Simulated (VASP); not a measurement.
# Al2Zn (P-3m1) in VASP: further runs, part 2 of 2

VASP 6.6.1.

## (5) Single point, PBEsol

INCAR reads:

```
SYSTEM = Al2Zn
PREC = Accurate ; ENCUT = 520
EDIFF = 1E-7 ; ISMEAR = 0
SIGMA = 0.15 ; LREAL = .False.
LASPH = .True. ; NELM = 80
ALGO = Fast ; ISIF = 2
LWAVE = .False. ; LCHARG = .False.
GGA = PS ; NBANDS = 16
```

KPOINTS reads:

```
regular mesh
0
Gamma
  18 18 6
  0 0 0
```

POSCAR reads:

```
Al2Zn
1.0
    3.0105569201      0.0000000000      0.0000000000
   -1.5052784601      2.6072187724      0.0000000000
    0.0000000000      0.0000000000      5.9590963677
Al Zn
2 1
Direct
    0.3333333333      0.6666666667      0.3170377811
    0.6666666667      0.3333333333      0.6829622189
    0.0000000000      0.0000000000      0.0000000000
```

Potentials or basis: VASP PAW PBE potentials, release 64 (Al, Zn).

Launch:

```bash
cat potpaw_PBE.64/Al/POTCAR potpaw_PBE.64/Zn/POTCAR > POTCAR
mpirun -np 1 vasp_std > vasp.out
```

OUTCAR:

```text
SYSTEM = Al2Zn
   PREC = Accurate
   ENCUT = 520
   EDIFF = 1E-7
   ISMEAR = 0
   LREAL = .False.
   LASPH = .True.
   NELM = 80
   ISIF = 2
   GGA = PS

 ion  position               nearest neighbor table
   1  0.333  0.667  0.317-   3 2.57   3 2.57   3 2.57   2 2.79   2 2.79   2 2.79
   2  0.667  0.333  0.683-   3 2.57   3 2.57   3 2.57   1 2.79   1 2.79   1 2.79
   3  0.000  0.000  0.000-   1 2.57   2 2.57   2 2.57   1 2.57   2 2.57   1 2.57

  LATTYP: Found a hexagonal cell.
 ALAT       =     3.0105569201
 C/A-ratio  =     1.9794000000

  Lattice vectors:

 A1 = (   3.0105569201,   0.0000000000,   0.0000000000)
 A2 = (  -1.5052784601,   2.6072187724,   0.0000000000)
 A3 = (   0.0000000000,   0.0000000000,   5.9590963677)

Analysis of symmetry for initial positions (statically):
=====================================================================
 Subroutine PRICEL returns:
 Original cell was already a primitive cell.

 Routine SETGRP: Setting up the symmetry group for a
 hexagonal supercell.

 Subroutine GETGRP returns: Found 12 space group operations
 (whereof 12 operations were pure point group operations)
 out of a pool of 24 trial point group operations.

The static configuration has the point symmetry D_3d.

Analysis of symmetry for dynamics (positions and initial velocities):
=====================================================================
 Subroutine PRICEL returns:
 Original cell was already a primitive cell.

 Routine SETGRP: Setting up the symmetry group for a
 hexagonal supercell.

 Subroutine GETGRP returns: Found 12 space group operations
 (whereof 12 operations were pure point group operations)
 out of a pool of 24 trial point group operations.

The dynamic configuration has the point symmetry D_3d.

 Subroutine INISYM returns: Found 12 space group operations
 (whereof 12 operations are pure point group operations),
[... 112 lines left out ...]
   EFERMI =   0.00;   METHOD = LEGACY
   ISMEAR =     0;   SIGMA  =   0.15  broadening in eV -4-tet -1-fermi 0-gaus
   EFERMI_NEDOS =   21; number of points for ismear=-14 and -15
   IALGO  =     68    algorithm
   IMIX   =      4    mixing-type and parameters
     AMIX     =   0.40;   BMIX     =  1.00
     AMIX_MAG =   1.60;   BMIX_MAG =  1.00
  volume/ion in A,a.u.               =      15.59       105.22
  Fermi-wavevector in a.u.,A,eV,Ry     =   1.190778  2.250244 19.292408  1.417952
  Thomas-Fermi vector in A             =   2.326855
   LORBIT       =      0    0 simple, 1 ext, 2 COOP (PROOUT), +10 PAW based schemes
   GGA     = PS    functional components
   LHFCALC =     F    Hartree Fock is set to
   AEXX    =    0.0000 exact exchange contribution
   IVDW    =     0    specifies the selected vdW correction
   LEPSILON=     F    determine dielectric tensor
   LRPA    =     F    only Hartree local field effects (RPA)
 non-spin polarized calculation
 RMM-DIIS sequential band-by-band and
 Gauss-broadening in eV      SIGMA  =   0.15
  energy-cutoff  :      520.00
  volume of cell :       46.77
 maximum number of plane-waves:      1283
 NGX is ok and might be reduce to    24
   NGX = 11   NGY = 11   NGZ = 23

 number of electron      18.0000011 magnetization

 Free energy of the ion-electron system (eV)
  ---------------------------------------------------
  ext. energy  EPLUGINS =         0.00000000
  ---------------------------------------------------
  free energy    TOTEN  =        -9.54627830 eV

  energy without entropy =       -9.53625359  energy(sigma->0) =       -9.54126594

 E-fermi :   6.7495     XC(G=0): -10.8219

 val. band max:        6.7459172022   @ k =   0.4444   0.1111   0.1667
 cond. band min:       6.7842036747   @ k =   0.1667   0.0556   0.5000
 fundamental gap:      0.0382864725
 Fermi energy:         6.7495305113

 k-point     1 :       0.0000    0.0000    0.0000
  band No.  band energies     occupation
      1      -4.4926      2.00000
      2      -1.6401      2.00000
      3      -1.2165      2.00000
      4      -1.2165      2.00000
      5      -1.0492      2.00000
      6      -1.0492      2.00000
[... 433 lines left out ...]
      3      -1.3062      2.00000
      4      -1.1971      2.00000
      5      -0.8977      2.00000
      6       0.4014      2.00000
[... 8 lines left out ...]
     15      15.0831      0.00000
     16      16.3706      0.00000

 [... further k-points ...]
[... 5 lines left out ...]
  --------------------------------------------------------------------------------------
  -------------------------------------------------------------------------------------
  Total        0.3583022      0.3583022      2.3462065     -0.0000000      0.0000000     -0.0000000
  in kB       12.2731314     12.2731314     80.3659518     -0.0000000      0.0000000     -0.0000000
  external PRESSURE =      34.9707382 kB  Pullay stress =       0.0000000 kB

 VOLUME and BASIS-vectors are now :
 -----------------------------------------------------------------------------
  energy-cutoff  :      520.00
  volume of cell :       46.77
      direct lattice vectors                 reciprocal lattice vectors
     3.010556920  0.000000000  0.000000000     0.332164455  0.191775238  0.000000000
    -1.505278460  2.607218772  0.000000000     0.000000000  0.383550476  0.000000000
     0.000000000  0.000000000  5.959096368     0.000000000  0.000000000  0.167810678

 POSITION                                       TOTAL-FORCE (eV/Angst)
 -----------------------------------------------------------------------------------
     -0.00000      1.73815      1.88926         0.000000     -0.000000      0.698112
      1.50528      0.86907      4.06984        -0.000000      0.000000     -0.698112
      0.00000      0.00000      0.00000         0.000000      0.000000      0.000000
 -----------------------------------------------------------------------------------
    total drift:                               -0.000000     -0.000000     -0.000000

  FREE ENERGIE OF THE ION-ELECTRON SYSTEM (eV)
  ---------------------------------------------------
  free  energy   TOTEN  =        -9.5462782960 eV

  energy  without entropy=       -9.5362535856  energy(sigma->0) =       -9.54126594
```

It took 3.8 min on 1 thread of Intel Xeon 8259CL, shared host; peak memory 0.28 GiB.

What came out:

```
Free energy            : -9.5463 eV
Pressure               : 3.5 GPa
Largest force          : 0.698 eV/Å
Band gap on the k mesh : zero (bands 9 and 10 overlap by 7.12 eV)
```

Forces in eV/Å, atoms in the order of the input:
```
Al   0.000  0.000  0.698
Al   0.000  0.000 -0.698
Zn   0.000  0.000  0.000
```

Stress tensor (GPa, compression positive):
```
1.23 0.00 0.00
0.00 1.23 0.00
0.00 0.00 8.04
```

Caveat: the stress differs along the axes, from 1 to 8 GPa; the PAW data sets were made with another functional, which shifts forces and pressure a little.

## (6) Summary

```csv
cell,further INCAR settings,gap on the mesh (eV),pressure (GPa),largest force (eV/Å)
"a = 2.630, b = 2.630, c = 7.808 Å, angles 90.0, 90.0, 120.0°, 3 atoms, atomic positions A",ALGO = Fast; EDIFF = 1e-07; NBANDS = 16,none,4.3,0.05
"a = 2.931, b = 2.931, c = 6.286 Å, angles 90.0, 90.0, 120.0°, 3 atoms, atomic positions B",ALGO = Fast; EDIFF = 1e-07; NBANDS = 16,none,8.3,3.97
"a = 2.681, b = 2.681, c = 7.517 Å, angles 90.0, 90.0, 120.0°, 3 atoms, atomic positions C",ALGO = Fast; EDIFF = 1e-06; NBANDS = 16,none,2.7,0.42
"a = 3.011, b = 3.011, c = 5.959 Å, angles 90.0, 90.0, 120.0°, 3 atoms, atomic positions D",ALGO = Fast; EDIFF = 1e-07; NBANDS = 16,none,3.5,0.70
```

Alike in all rows: task single point; level PBEsol; potentials or basis VASP PAW PBE potentials, release 64 (Al, Zn); no spin polarisation; k mesh 18 × 18 × 6; cutoff (eV) 520; smearing gaussian 0.15 eV.

Caveats: the PAW data sets were made with another functional, which shifts forces and pressure a little; the stress differs along the axes, from -5 to 9 GPa (at least some runs); the stress differs along the axes, from 4 to 16 GPa (at least some runs); the stress differs along the axes, from -4 to 6 GPa (at least some runs); the stress differs along the axes, from 1 to 8 GPa (at least some runs).

Absolute energies hang on the potentials; compare differences alone.

The gap in the log of VASP goes by the Fermi energy; the results here count the filled bands.